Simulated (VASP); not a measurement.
# VPO5 (P4/n) in VASP: single point with LDA

Aim: the single point of VPO5 with LDA.

All numbers are computed with VASP 6.6.1; they aren't measurements. Logs are shortened: lines on timing, memory, paths and dates and some standing lists are left out, and cuts for length are marked.

### Step 1. The cell of the first run

It takes space group P4/n (No. 85, tetragonal). Conventional cell: a = 5.987 Å, b = 5.987 Å, c = 4.131 Å, α = 90.00°, β = 90.00°, γ = 90.00°. V (site symmetry 4) has 5 O at 1.58 to 1.85 Å within 2.1 Å. Within 2.0 Å of P (site symmetry -4) lie 4 O at 1.53 Å. Within 2.0 Å of O (site symmetry 1) lie 1 P at 1.53 Å and 1 V at 1.85 Å. O (site symmetry 4) has 1 V at 1.58 Å within 2.1 Å.

### Step 2. Single point, LDA

The input, INCAR:

```
PREC = Accurate ; ENCUT = 520
EDIFF = 1E-6 ; ISMEAR = -1
SIGMA = 0.01 ; LREAL = F
LASPH = T ; NELM = 60
ALGO = Normal ; ISIF = 2
LWAVE = F ; LCHARG = F
GGA = CA ; NBANDS = 61
```

The input, KPOINTS:

```
Automatic mesh
0
Gamma
  5 5 6
```

The input, POSCAR:

```
VPO5
1.0
    5.9869626985      0.0000000000      0.0000000000
    0.0000000000      5.9869626985      0.0000000000
    0.0000000000      0.0000000000      4.1311216530
V P O
2 2 10
Direct
    0.0000000000      0.5000000000      0.2017039682
    0.5000000000      0.0000000000      0.7982960318
    0.5000000000      0.5000000000      0.5000000000
    0.0000000000      0.0000000000      0.5000000000
    0.4483243037      0.2988308121      0.7142084635
    0.7011691879      0.4483243037      0.2857915365
    0.0000000000      0.5000000000      0.8196288938
    0.2988308121      0.5516756963      0.2857915365
    0.5516756963      0.7011691879      0.7142084635
    0.9483243037      0.7988308121      0.2857915365
    0.2011691879      0.9483243037      0.7142084635
    0.5000000000      0.0000000000      0.1803711062
    0.7988308121      0.0516756963      0.7142084635
    0.0516756963      0.2011691879      0.2857915365
```

Potentials or basis: VASP PAW LDA potentials, release 64 (V_sv, P, O).

The run is started by

```
cat potpaw_LDA.64/V_sv/POTCAR potpaw_LDA.64/P/POTCAR potpaw_LDA.64/O/POTCAR > POTCAR
mpirun -np 1 vasp_std > vasp.out
```

OUTCAR:

```text
PREC = Accurate
   ENCUT = 520
   EDIFF = 1E-6
   ISMEAR = -1
   LREAL = F
   LASPH = T
   NELM = 60
   ISIF = 2
   GGA = CA

 ion  position               nearest neighbor table
   1  0.000  0.500  0.202-   7 1.58   6 1.85   8 1.85  10 1.85  14 1.85
   2  0.500  0.000  0.798-  12 1.58   9 1.85  11 1.85   5 1.85  13 1.85
   3  0.500  0.500  0.500-   5 1.53   6 1.53   8 1.53   9 1.53
   4  0.000  0.000  0.500-  10 1.53  11 1.53  13 1.53  14 1.53
   5  0.448  0.299  0.714-   3 1.53   2 1.85
   6  0.701  0.448  0.286-   3 1.53   1 1.85
   7  0.000  0.500  0.820-   1 1.58
   8  0.299  0.552  0.286-   3 1.53   1 1.85
   9  0.552  0.701  0.714-   3 1.53   2 1.85
  10  0.948  0.799  0.286-   4 1.53   1 1.85
  11  0.201  0.948  0.714-   4 1.53   2 1.85
  12  0.500  0.000  0.180-   2 1.58
  13  0.799  0.052  0.714-   4 1.53   2 1.85
  14  0.052  0.201  0.286-   4 1.53   1 1.85

  LATTYP: Found a simple tetragonal cell.
 ALAT       =     5.9869626985
 C/A-ratio  =     0.6900196078

  Lattice vectors:

 A1 = (   5.9869626985,   0.0000000000,   0.0000000000)
 A2 = (   0.0000000000,   5.9869626985,   0.0000000000)
 A3 = (   0.0000000000,   0.0000000000,   4.1311216530)

Analysis of symmetry for initial positions (statically):
=====================================================================
 Subroutine PRICEL returns:
 Original cell was already a primitive cell.

 Routine SETGRP: Setting up the symmetry group for a
 simple tetragonal supercell.

 Subroutine GETGRP returns: Found  8 space group operations
 (whereof  4 operations were pure point group operations)
 out of a pool of 16 trial point group operations.

The static configuration has the point symmetry S_4 .
 The point group associated with its full space group is C_4h.

Analysis of symmetry for dynamics (positions and initial velocities):
=====================================================================
 Subroutine PRICEL returns:
 Original cell was already a primitive cell.

 Routine SETGRP: Setting up the symmetry group for a
 simple tetragonal supercell.

 Subroutine GETGRP returns: Found  8 space group operations
 (whereof  4 operations were pure point group operations)
 out of a pool of 16 trial point group operations.

The dynamic configuration has the point symmetry S_4 .
 The point group associated with its full space group is C_4h.

 Subroutine INISYM returns: Found  8 space group operations
 (whereof  4 operations are pure point group operations),
 and found     1 'primitive' translations

----------------------------------------------------------------------------------------

                                     Primitive cell

  volume of cell :     148.0748

  direct lattice vectors                    reciprocal lattice vectors
     5.986962699  0.000000000  0.000000000     0.167029603  0.000000000  0.000000000
     0.000000000  5.986962699  0.000000000     0.000000000  0.167029603  0.000000000
     0.000000000  0.000000000  4.131121653     0.000000000  0.000000000  0.242065009

  length of vectors
     5.986962699  5.986962699  4.131121653     0.167029603  0.167029603  0.242065009

  position of ions in fractional coordinates (direct lattice)
     0.000000000  0.500000000  0.201703968
     0.500000000  0.000000000  0.798296032
     0.500000000  0.500000000  0.500000000
     0.000000000  0.000000000  0.500000000
     0.448324304  0.298830812  0.714208464
     0.701169188  0.448324304  0.285791536
     0.000000000  0.500000000  0.819628894
     0.298830812  0.551675696  0.285791536
     0.551675696  0.701169188  0.714208464
     0.948324304  0.798830812  0.285791536
     0.201169188  0.948324304  0.714208464
     0.500000000  0.000000000  0.180371106
     0.798830812  0.051675696  0.714208464
     0.051675696  0.201169188  0.285791536

  ion indices of the primitive-cell ions
   primitive index   ion index
                 1           1
                 2           2
                 3           3
                 4           4
                 5           5
                 6           6
                 7           7
                 8           8
                 9           9
                10          10
                11          11
                12          12
                13          13
                14          14

----------------------------------------------------------------------------------------

 KPOINTS: Automatic mesh

Automatic generation of k-mesh.
 Grid dimensions read from file:
 generate k-points for:    5    5    6

 Generating k-lattice:

  Cartesian coordinates                     Fractional coordinates (reciprocal lattice)
     0.033405921  0.000000000  0.000000000     0.200000000  0.000000000  0.000000000
     0.000000000  0.033405921  0.000000000     0.000000000  0.200000000  0.000000000
     0.000000000  0.000000000  0.040344168     0.000000000  0.000000000  0.166666667

  Length of vectors
     0.033405921  0.033405921  0.040344168

  Shift w.r.t. Gamma in fractional coordinates (k-lattice)
     0.000000000  0.000000000  0.000000000

 Subroutine IBZKPT returns following result:
 ===========================================

 Found     28 irreducible k-points:

 Following reciprocal coordinates:
            Coordinates               Weight
  0.000000  0.000000  0.000000      1.000000
  0.200000  0.000000  0.000000      4.000000
  0.400000  0.000000  0.000000      4.000000
  0.200000  0.200000  0.000000      4.000000
  0.400000  0.200000  0.000000      4.000000
 -0.400000  0.200000  0.000000      4.000000
[... 16 lines left out ...]
  0.200000  0.000000  0.500000      4.000000
  0.400000  0.000000  0.500000      4.000000
 [... further k-points ...]
   k-points           NKPTS =     28   k-points in BZ     NKDIM =     28   number of bands    NBANDS=     61
   number of dos      NEDOS =    301   number of ions     NIONS =     14
   total plane-waves  NPLWV =  73728
   dimension x,y,z NGX =    48 NGY =   48 NGZ =   32
   dimension x,y,z NGXF=    96 NGYF=   96 NGZF=   64
   ions per type =               2   2  10
   NGX,Y,Z   is equivalent  to a cutoff of  13.33, 13.33, 12.88 a.u.
   NGXF,Y,Z  is equivalent  to a cutoff of  26.66, 26.66, 25.76 a.u.
 SYSTEM =  unknown system
   PREC   = accura    normal or accurate (medium, high low for compatibility)
   ISTART =      0    job   : 0-new  1-cont  2-samecut
   ICHARG =      2    charge: 1-file 2-atom 10-const
   ISPIN  =      1    spin polarized calculation?
   LNONCOLLINEAR =      F non collinear calculations
   LSORBIT =      F    spin-orbit coupling
   LASPH  =      T    aspherical Exc in radial PAW
   ENCUT  =  520.0 eV  38.22 Ry    6.18 a.u.  11.13 11.13  7.68*2*pi/ulx,y,z
   NELM   =     60;   NELMIN=  2; NELMDL= -5     # of ELM steps
   EDIFF  = 0.1E-05   stopping-criterion for ELM
   LREAL  =      F    real-space projection
   EDIFFG = 0.1E-04   stopping-criterion for IOM
   NSW    =      0    number of steps for IOM
   IBRION =     -1    ionic relax: 0-MD 1-quasi-New 2-CG
   NFREE  =      0    steps in history (QN), initial steepest desc. (CG)
   ISIF   =      2    stress and relaxation
   ISYM   =      2    0-nonsym 1-usesym 2-fastsym
   POTIM  = 0.5000    time-step for ionic-motion
   TEBEG  =    0.0;   TEEND  =   0.0 temperature during run
   PSTRESS=    0.0 pullay stress
   NELECT =      96.0000    total number of electrons
   NUPDOWN=      -1.0000    fix difference up-down
   EMIN   =  10.00;   EMAX   =-10.00  energy-range for DOS
   EFERMI =   0.00;   METHOD = LEGACY
   ISMEAR =    -1;   SIGMA  =   0.01  broadening in eV -4-tet -1-fermi 0-gaus
   EFERMI_NEDOS =   21; number of points for ismear=-14 and -15
   IALGO  =     38    algorithm
   IMIX   =      4    mixing-type and parameters
     AMIX     =   0.40;   BMIX     =  1.00
     AMIX_MAG =   1.60;   BMIX_MAG =  1.00
  volume/ion in A,a.u.               =      10.58        71.38
  Fermi-wavevector in a.u.,A,eV,Ry     =   1.416897  2.677547 27.315008  2.007596
  Thomas-Fermi vector in A             =   2.538183
   LORBIT       =      0    0 simple, 1 ext, 2 COOP (PROOUT), +10 PAW based schemes
   GGA     = CA    functional components
   LHFCALC =     F    Hartree Fock is set to
   AEXX    =    0.0000 exact exchange contribution
   IVDW    =     0    specifies the selected vdW correction
   LEPSILON=     F    determine dielectric tensor
   LRPA    =     F    only Hartree local field effects (RPA)
 non-spin polarized calculation
  energy-cutoff  :      520.00
  volume of cell :      148.07
 maximum number of plane-waves:      4006
 NGX is ok and might be reduce to    48
   NGX = 23   NGY = 23   NGZ = 15

 number of electron      95.9999979 magnetization

 Free energy of the ion-electron system (eV)
  ---------------------------------------------------
  ext. energy  EPLUGINS =         0.00000000
  ---------------------------------------------------
  free energy    TOTEN  =      -121.10693623 eV

  energy without entropy =     -121.10693623  energy(sigma->0) =     -121.10693623

 E-fermi :   2.6725     XC(G=0): -11.2440

 val. band max:        2.3236199591   @ k =   0.4000   0.0000   0.5000
 cond. band min:       4.3374879812   @ k =   0.0000   0.0000   0.5000
 fundamental gap:      2.0138680221
 Fermi energy:         2.6724976550

 k-point     1 :       0.0000    0.0000    0.0000
  band No.  band energies     occupation
      1     -61.3237      2.00000
      2     -61.3237      2.00000
      3     -35.7657      2.00000
      4     -35.7654      2.00000
      5     -35.6188      2.00000
      6     -35.6188      2.00000
[... 1501 lines left out ...]
     59      12.6773      0.00000
     60      12.8567      0.00000

 [... further k-points ...]

 [bands above 60 left out]

------------------------ aborting loop because EDIFF is reached ----------------------------------------

  FORCE on cell =-STRESS in cart. coord.  units (eV):
  Direction    XX          YY          ZZ          XY          YZ          ZX
  --------------------------------------------------------------------------------------
  -------------------------------------------------------------------------------------
  Total       -0.1278765     -0.1278765      1.5128407     -0.0000001      0.0000000      0.0000000
  in kB       -1.3836314     -1.3836314     16.3690205     -0.0000007      0.0000000      0.0000000
  external PRESSURE =       4.5339193 kB  Pullay stress =       0.0000000 kB

 VOLUME and BASIS-vectors are now :
 -----------------------------------------------------------------------------
  energy-cutoff  :      520.00
  volume of cell :      148.07
      direct lattice vectors                 reciprocal lattice vectors
     5.986962699  0.000000000  0.000000000     0.167029603  0.000000000  0.000000000
     0.000000000  5.986962699  0.000000000     0.000000000  0.167029603  0.000000000
     0.000000000  0.000000000  4.131121653     0.000000000  0.000000000  0.242065009

 POSITION                                       TOTAL-FORCE (eV/Angst)
 -----------------------------------------------------------------------------------
      0.00000      2.99348      0.83326         0.000000     -0.000000      0.674915
      2.99348      0.00000      3.29786         0.000000     -0.000000     -0.674915
      2.99348      2.99348      2.06556         0.000000     -0.000000     -0.000000
      0.00000      0.00000      2.06556         0.000000     -0.000000     -0.000000
      2.68410      1.78909      2.95048         0.016780      0.142709     -0.082515
      4.19787      2.68410      1.18064        -0.142709      0.016780      0.082515
      0.00000      2.99348      3.38599         0.000000     -0.000000     -0.748033
      1.78909      3.30286      1.18064         0.142709     -0.016780      0.082515
      3.30286      4.19787      2.95048        -0.016780     -0.142709     -0.082515
      5.67758      4.78257      1.18064         0.016780      0.142709      0.082515
      1.20439      5.67758      2.95048        -0.142709      0.016780     -0.082515
      2.99348      0.00000      0.74513         0.000000     -0.000000      0.748033
      4.78257      0.30938      2.95048         0.142709     -0.016780     -0.082515
      0.30938      1.20439      1.18064        -0.016780     -0.142709      0.082515
 -----------------------------------------------------------------------------------
    total drift:                                0.000000     -0.000000      0.000000

  FREE ENERGIE OF THE ION-ELECTRON SYSTEM (eV)
  ---------------------------------------------------
  free  energy   TOTEN  =      -121.1069362348 eV

  energy  without entropy=     -121.1069362348  energy(sigma->0) =     -121.10693623
```

Run time: 3.9 min. Hardware: 1 thread of Intel Xeon Platinum 8375C at 2.90GHz (Ice Lake), shared host; peak memory 0.33 GiB.

What came out:

```
Free energy            : -121.1069 eV
Pressure               : 0.5 GPa
Largest force          : 0.748 eV/Å
Band gap on the k mesh : 2.01 eV (least direct gap 2.11 eV)
```

Forces on the atoms (eV/Å):
```
V    0.000  0.000  0.675
V    0.000  0.000 -0.675
P    0.000  0.000  0.000
P    0.000  0.000  0.000
O    0.017  0.143 -0.083
O   -0.143  0.017  0.083
O    0.000  0.000 -0.748
O    0.143 -0.017  0.083
O   -0.017 -0.143 -0.083
O    0.017  0.143  0.083
O   -0.143  0.017 -0.083
O    0.000  0.000  0.748
O    0.143 -0.017 -0.083
O   -0.017 -0.143  0.083
```

Levels at points of the mesh, in eV from the valence-band top:
```csv
k point,band 44,band 45,band 46,band 47,band 48,band 49,band 50,band 51,band 52,band 53
"(0.00, 0.00, 0.00)",-0.75,-0.75,-0.49,-0.49,-0.03,2.13,2.40,3.56,3.56,3.58
"(0.00, 0.00, 0.50)",-0.21,-0.19,-0.19,-0.09,-0.09,2.01,2.49,3.70,3.70,3.76
```

A k mesh can miss the band edges.
